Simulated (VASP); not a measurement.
# MoPbO4 (I4_1/a) in VASP: single point with PBEsol

Aim: the single point of MoPbO4 with PBEsol.

Program: VASP 6.6.1. These are calculated values, not measurements. Logs are shortened: lines on timing, memory, paths and dates and some standing lists are left out, and cuts for length are marked.

## 1. The cell of the first run

The structure is tetragonal, space group I4_1/a (No. 88). The conventional cell has a = 5.385 Å, b = 5.385 Å, c = 11.811 Å, α = 90.00°, β = 90.00°, γ = 90.00°. Within 2.4 Å of Mo (site symmetry -4) lie 4 O at 1.78 Å. Within 3.4 Å of Pb (site symmetry -4) lie 8 O at 2.56 to 2.58 Å. O (site symmetry 1) has 1 Mo at 1.78 Å within 2.4 Å.

## 2. Single point, PBEsol (14.27 Å³/atom)

The input, INCAR:

```
SYSTEM = MoPbO4
  PREC = Accurate
  ENCUT = 520
  EDIFF = 1E-7
  ISMEAR = 0
  SIGMA = 0.02
  LREAL = .False.
  LASPH = .True.
  NELM = 60
  ALGO = Normal
  ISIF = 2
  LWAVE = .False.
  LCHARG = .False.
  GGA = PS
  NBANDS = 64
```

The input, KPOINTS:

```
regular mesh
0
Gamma
  6 6 6
  0 0 0
```

The input, POSCAR:

```
MoPbO4
1.0
   -2.6926705257      2.6926705257      5.9056864305
    2.6926705257     -2.6926705257      5.9056864305
    2.6926705257      2.6926705257     -5.9056864305
Mo Pb O
2 2 8
Direct
    0.2500000000      0.7500000000      0.5000000000
    0.5000000000      0.5000000000      0.0000000000
    0.7500000000      0.2500000000      0.5000000000
    0.0000000000      0.0000000000      0.0000000000
    0.0214350530      0.9000445899      0.5876804668
    0.6500445899      0.5623641231      0.3786095369
    0.3123641231      0.4337545862      0.4123195332
    0.1837545862      0.2714350530      0.6213904631
    0.7285649470      0.3499554101      0.9123195332
    0.0999554101      0.6876358769      0.1213904631
    0.4376358769      0.8162454138      0.0876804668
    0.5662454138      0.9785649470      0.8786095369
```

Potentials or basis: VASP PAW PBE potentials, release 64 (Mo_sv, Pb_d, O).

The run is started by

```sh
$ cat potpaw_PBE.64/Mo_sv/POTCAR potpaw_PBE.64/Pb_d/POTCAR potpaw_PBE.64/O/POTCAR > POTCAR
$ mpirun -np 1 vasp_std > vasp.out
```

OUTCAR:

```text
SYSTEM = MoPbO4
   PREC = Accurate
   ENCUT = 520
   EDIFF = 1E-7
   ISMEAR = 0
   LREAL = .False.
   LASPH = .True.
   NELM = 60
   ISIF = 2
   GGA = PS

 ion  position               nearest neighbor table
   1  0.250  0.750  0.500-   7 1.78  12 1.78  10 1.78   5 1.78   3 3.81   3 3.81   3 3.81   3 3.81

   2  0.500  0.500  0.000-  11 1.78   8 1.78   9 1.78   6 1.78   4 3.81   4 3.81   4 3.81   4 3.81

   3  0.750  0.250  0.500-   6 2.56   9 2.56  11 2.56   8 2.56  12 2.58   5 2.58  10 2.58   7 2.58
                             1 3.81   1 3.81   1 3.81   1 3.81   4 4.00   4 4.00   4 4.00   4 4.00
   4  0.000  0.000  0.000-   5 2.56  10 2.56   7 2.56  12 2.56   8 2.58   9 2.58   6 2.58  11 2.58
                             2 3.81   2 3.81   2 3.81   2 3.81   3 4.00   3 4.00   3 4.00   3 4.00
   5  0.021  0.900  0.588-   1 1.78   4 2.56   3 2.58
   6  0.650  0.562  0.379-   2 1.78   3 2.56   4 2.58
   7  0.312  0.434  0.412-   1 1.78   4 2.56   3 2.58
   8  0.184  0.271  0.621-   2 1.78   3 2.56   4 2.58
   9  0.729  0.350  0.912-   2 1.78   3 2.56   4 2.58
  10  0.100  0.688  0.121-   1 1.78   4 2.56   3 2.58
  11  0.438  0.816  0.088-   2 1.78   3 2.56   4 2.58
  12  0.566  0.979  0.879-   1 1.78   4 2.56   3 2.58

  LATTYP: Found a body centered tetragonal cell.
 ALAT       =     5.3853410514
 C/A-ratio  =     2.1932450978

  Lattice vectors:

 A1 = (  -2.6926705257,   2.6926705257,   5.9056864305)
 A2 = (   2.6926705257,  -2.6926705257,   5.9056864305)
 A3 = (   2.6926705257,   2.6926705257,  -5.9056864305)

Analysis of symmetry for initial positions (statically):
=====================================================================
 Subroutine PRICEL returns:
 Original cell was already a primitive cell.

 Routine SETGRP: Setting up the symmetry group for a
 body centered tetragonal supercell.

 Subroutine GETGRP returns: Found  8 space group operations
 (whereof  4 operations were pure point group operations)
 out of a pool of 16 trial point group operations.

The static configuration has the point symmetry S_4 .
 The point group associated with its full space group is C_4h.

Analysis of symmetry for dynamics (positions and initial velocities):
=====================================================================
 Subroutine PRICEL returns:
 Original cell was already a primitive cell.

 Routine SETGRP: Setting up the symmetry group for a
 body centered tetragonal supercell.

 Subroutine GETGRP returns: Found  8 space group operations
 (whereof  4 operations were pure point group operations)
 out of a pool of 16 trial point group operations.

The dynamic configuration has the point symmetry S_4 .
 The point group associated with its full space group is C_4h.

 Subroutine INISYM returns: Found  8 space group operations
 (whereof  4 operations are pure point group operations),
 and found     1 'primitive' translations

----------------------------------------------------------------------------------------

                                     Primitive cell

  volume of cell :     171.2761

  direct lattice vectors                    reciprocal lattice vectors
    -2.692670526  2.692670526  5.905686431     0.000000000  0.185689261  0.084664163
     2.692670526 -2.692670526  5.905686431     0.185689261  0.000000000  0.084664163
     2.692670526  2.692670526 -5.905686431     0.185689261  0.185689261  0.000000000

  length of vectors
     7.026953916  7.026953916  7.026953916     0.204079696  0.204079696  0.262604271

  position of ions in fractional coordinates (direct lattice)
     0.250000000  0.750000000  0.500000000
     0.500000000  0.500000000  0.000000000
     0.750000000  0.250000000  0.500000000
     0.000000000  0.000000000  0.000000000
     0.021435053  0.900044590  0.587680467
     0.650044590  0.562364123  0.378609537
     0.312364123  0.433754586  0.412319533
     0.183754586  0.271435053  0.621390463
     0.728564947  0.349955410  0.912319533
     0.099955410  0.687635877  0.121390463
     0.437635877  0.816245414  0.087680467
     0.566245414  0.978564947  0.878609537

  ion indices of the primitive-cell ions
   primitive index   ion index
                 1           1
                 2           2
                 3           3
                 4           4
                 5           5
                 6           6
                 7           7
                 8           8
                 9           9
                10          10
                11          11
                12          12

----------------------------------------------------------------------------------------

 KPOINTS: regular mesh

Automatic generation of k-mesh.
 Grid dimensions read from file:
 generate k-points for:    6    6    6

 Generating k-lattice:

  Cartesian coordinates                     Fractional coordinates (reciprocal lattice)
     0.000000000  0.030948210  0.014110694     0.166666667  0.000000000  0.000000000
     0.030948210  0.000000000  0.014110694     0.000000000  0.166666667  0.000000000
     0.030948210  0.030948210  0.000000000     0.000000000  0.000000000  0.166666667

  Length of vectors
     0.034013283  0.034013283  0.043767379

  Shift w.r.t. Gamma in fractional coordinates (k-lattice)
     0.000000000  0.000000000  0.000000000

 Subroutine IBZKPT returns following result:
 ===========================================

 Found     36 irreducible k-points:

 Following reciprocal coordinates:
            Coordinates               Weight
  0.000000  0.000000  0.000000      1.000000
  0.166667 -0.000000  0.000000      8.000000
  0.333333 -0.000000  0.000000      8.000000
  0.500000 -0.000000  0.000000      4.000000
  0.166667  0.166667  0.000000      8.000000
  0.333333  0.166667  0.000000      8.000000
[... 16 lines left out ...]
  0.333333 -0.333333  0.166667      4.000000
 -0.166667  0.333333  0.166667      8.000000
 [... further k-points ...]
   k-points           NKPTS =     36   k-points in BZ     NKDIM =     36   number of bands    NBANDS=     64
   number of dos      NEDOS =    301   number of ions     NIONS =     12
   total plane-waves  NPLWV = 157464
   dimension x,y,z NGX =    54 NGY =   54 NGZ =   54
   dimension x,y,z NGXF=   108 NGYF=  108 NGZF=  108
   ions per type =               2   2   8
   NGX,Y,Z   is equivalent  to a cutoff of  12.78, 12.78, 12.78 a.u.
   NGXF,Y,Z  is equivalent  to a cutoff of  25.55, 25.55, 25.55 a.u.
 SYSTEM =  MoPbO4
   PREC   = accura    normal or accurate (medium, high low for compatibility)
   ISTART =      0    job   : 0-new  1-cont  2-samecut
   ICHARG =      2    charge: 1-file 2-atom 10-const
   ISPIN  =      1    spin polarized calculation?
   LNONCOLLINEAR =      F non collinear calculations
   LSORBIT =      F    spin-orbit coupling
   LASPH  =      T    aspherical Exc in radial PAW
   ENCUT  =  520.0 eV  38.22 Ry    6.18 a.u.  13.07 13.07 13.07*2*pi/ulx,y,z
   NELM   =     60;   NELMIN=  2; NELMDL= -5     # of ELM steps
   EDIFF  = 0.1E-06   stopping-criterion for ELM
   LREAL  =      F    real-space projection
   EDIFFG = 0.1E-05   stopping-criterion for IOM
   NSW    =      0    number of steps for IOM
   IBRION =     -1    ionic relax: 0-MD 1-quasi-New 2-CG
   NFREE  =      0    steps in history (QN), initial steepest desc. (CG)
   ISIF   =      2    stress and relaxation
   ISYM   =      2    0-nonsym 1-usesym 2-fastsym
   POTIM  = 0.5000    time-step for ionic-motion
   TEBEG  =    0.0;   TEEND  =   0.0 temperature during run
   PSTRESS=    0.0 pullay stress
   NELECT =     104.0000    total number of electrons
   NUPDOWN=      -1.0000    fix difference up-down
   EMIN   =  10.00;   EMAX   =-10.00  energy-range for DOS
   EFERMI =   0.00;   METHOD = LEGACY
   ISMEAR =     0;   SIGMA  =   0.02  broadening in eV -4-tet -1-fermi 0-gaus
   EFERMI_NEDOS =   21; number of points for ismear=-14 and -15
   IALGO  =     38    algorithm
   IMIX   =      4    mixing-type and parameters
     AMIX     =   0.40;   BMIX     =  1.00
     AMIX_MAG =   1.60;   BMIX_MAG =  1.00
  volume/ion in A,a.u.               =      14.27        96.32
  Fermi-wavevector in a.u.,A,eV,Ry     =   1.386289  2.619706 26.147626  1.921796
  Thomas-Fermi vector in A             =   2.510619
   LORBIT       =      0    0 simple, 1 ext, 2 COOP (PROOUT), +10 PAW based schemes
   GGA     = PS    functional components
   LHFCALC =     F    Hartree Fock is set to
   AEXX    =    0.0000 exact exchange contribution
   IVDW    =     0    specifies the selected vdW correction
   LEPSILON=     F    determine dielectric tensor
   LRPA    =     F    only Hartree local field effects (RPA)
 non-spin polarized calculation
 Gauss-broadening in eV      SIGMA  =   0.02
  energy-cutoff  :      520.00
  volume of cell :      171.28
 maximum number of plane-waves:      4634
 NGX is ok and might be reduce to    54
   NGX = 27   NGY = 27   NGZ = 27

 number of electron     104.0000008 magnetization

 Free energy of the ion-electron system (eV)
  ---------------------------------------------------
  ext. energy  EPLUGINS =         0.00000000
  ---------------------------------------------------
  free energy    TOTEN  =       -95.22182997 eV

  energy without entropy =      -95.22182997  energy(sigma->0) =      -95.22182997

 E-fermi :   4.3872     XC(G=0): -10.7149

 val. band max:        4.1305350187   @ k =   0.5000   0.3333   0.0000
 cond. band min:       6.5751822491   @ k =   0.5000  -0.0000   0.0000
 fundamental gap:      2.4446472305
 Fermi energy:         4.3872118772

 k-point     1 :       0.0000    0.0000    0.0000
  band No.  band energies     occupation
      1     -57.3251      2.00000
      2     -57.3237      2.00000
      3     -31.7126      2.00000
      4     -31.7126      2.00000
      5     -31.7072      2.00000
      6     -31.7072      2.00000
[... 56 lines left out ...]
     63      10.1820      0.00000
     64      10.1820      0.00000

 k-point     2 :       0.1667   -0.0000    0.0000
  band No.  band energies     occupation
      1     -57.3250      2.00000
      2     -57.3238      2.00000
      3     -31.7132      2.00000
      4     -31.7126      2.00000
      5     -31.7077      2.00000
      6     -31.7066      2.00000
[... 56 lines left out ...]
     63      10.0225      0.00000
     64      10.2125      0.00000

 k-point     3 :       0.3333   -0.0000    0.0000
  band No.  band energies     occupation
      1     -57.3249      2.00000
      2     -57.3240      2.00000
      3     -31.7142      2.00000
      4     -31.7129      2.00000
      5     -31.7086      2.00000
      6     -31.7056      2.00000
[... 1396 lines left out ...]
     63      10.3339      0.00000
     64      10.5769      0.00000

 k-point    24 :      -0.1667    0.3333    0.1667
  band No.  band energies     occupation
      1     -57.3248      2.00000
      2     -57.3241      2.00000
      3     -31.7146      2.00000
      4     -31.7131      2.00000
      5     -31.7089      2.00000
      6     -31.7051      2.00000
[... 56 lines left out ...]
     63      10.1306      0.00000
     64      10.4986      0.00000

 [... further k-points ...]

------------------------ aborting loop because EDIFF is reached ----------------------------------------

  FORCE on cell =-STRESS in cart. coord.  units (eV):
  Direction    XX          YY          ZZ          XY          YZ          ZX
  --------------------------------------------------------------------------------------
  -------------------------------------------------------------------------------------
  Total        2.9062575      2.9062575      2.7599562      0.0000000      0.0000000     -0.0000000
  in kB       27.1861595     27.1861595     25.8176055      0.0000003      0.0000000     -0.0000000
  external PRESSURE =      26.7299748 kB  Pullay stress =       0.0000000 kB

 VOLUME and BASIS-vectors are now :
 -----------------------------------------------------------------------------
  energy-cutoff  :      520.00
  volume of cell :      171.28
      direct lattice vectors                 reciprocal lattice vectors
    -2.692670526  2.692670526  5.905686431     0.000000000  0.185689261  0.084664163
     2.692670526 -2.692670526  5.905686431     0.185689261  0.000000000  0.084664163
     2.692670526  2.692670526 -5.905686431     0.185689261  0.185689261  0.000000000

 POSITION                                       TOTAL-FORCE (eV/Angst)
 -----------------------------------------------------------------------------------
      2.69267      0.00000      2.95284        -0.000000     -0.000000     -0.000000
      0.00000      0.00000      5.90569        -0.000000      0.000000     -0.000000
      0.00000      2.69267      2.95284        -0.000000      0.000000     -0.000000
      0.00000      0.00000      0.00000        -0.000000      0.000000     -0.000000
      3.94824     -0.78338      1.97131         0.075259     -0.042108     -0.058719
      0.78338      1.25557      4.92416         0.042108      0.075259     -0.058719
      1.43711      0.78338      1.97131        -0.075259      0.042108     -0.058719
      1.90929      1.43711     -0.98153        -0.042108     -0.075259     -0.058719
      1.43711      3.47605      0.98153        -0.075259      0.042108      0.058719
      1.90929     -1.25557      3.93437        -0.042108     -0.075259      0.058719
      1.25557     -0.78338      6.88722         0.075259     -0.042108      0.058719
      3.47605      1.25557      3.93437         0.042108      0.075259      0.058719
 -----------------------------------------------------------------------------------
    total drift:                               -0.000000     -0.000000      0.000000

  FREE ENERGIE OF THE ION-ELECTRON SYSTEM (eV)
  ---------------------------------------------------
  free  energy   TOTEN  =       -95.2218299701 eV

  energy  without entropy=      -95.2218299701  energy(sigma->0) =      -95.22182997
```

Wall time 14 min (1 thread of Intel Xeon Platinum 8259CL at 2.50GHz (Skylake/Cascade Lake), shared host); peak memory 0.59 GiB.

What came out:

* Free energy: -95.2218 eV
* Pressure: 2.7 GPa
* Largest force: 0.104 eV/Å
* Band gap on the k mesh: 2.44 eV (least direct gap 2.60 eV)

Forces on the atoms (eV/Å):
```
Mo   0.000  0.000  0.000
Mo   0.000  0.000  0.000
Pb   0.000  0.000  0.000
Pb   0.000  0.000  0.000
O    0.075 -0.042 -0.059
O    0.042  0.075 -0.059
O   -0.075  0.042 -0.059
O   -0.042 -0.075 -0.059
O   -0.075  0.042  0.059
O   -0.042 -0.075  0.059
O    0.075 -0.042  0.059
O    0.042  0.075  0.059
```

Caveat: the PAW data sets were made with another functional, which shifts forces and pressure a little; spin-orbit coupling is left out, which moves the levels of the heavy elements.
